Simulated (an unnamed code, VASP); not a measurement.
Two plane-wave programs on BaHg

```xyz
2
Lattice="4.1788 0.0000 0.0000 0.0000 4.1788 0.0000 0.0000 0.0000 4.1788" Properties=species:S:1:pos:R:3 pbc="T T T"
Ba    0.0000    0.0000    0.0000
Hg    2.0894    2.0894    2.0894
```

Alike in both runs: task single point; functional PBE; k mesh 10 × 10 × 10; occupations methfessel-paxton of order 1, width 0.2 eV; no spin polarisation.

|  | VASP | unnamed code |
| --- | --- | --- |
| version | VASP 6.6.1 | unnamed code |
| potentials or method | VASP PAW PBE potentials, release 64 (Ba_sv, Hg) | scalar-relativistic, plane waves, PAW |
| plane-wave cutoff (eV) | 520 | 420 |
| valence electrons in the cell | 22 | 30 |

The unnamed code gave:

```
gap on the k mesh at the Fermi level (eV) : none
pressure (GPa)                            : 0.4
```

**Question.** Estimate VASP's values.

**Answer.** gap on the k mesh at the Fermi level (eV): none; pressure (GPa): 0.7.

A gap of «none» marks a metal or a gap that the smearing closes. The two sets of potentials don't hold the same shells in valence.

Spin-orbit coupling is left out, which matters for the levels of Ba, Hg.
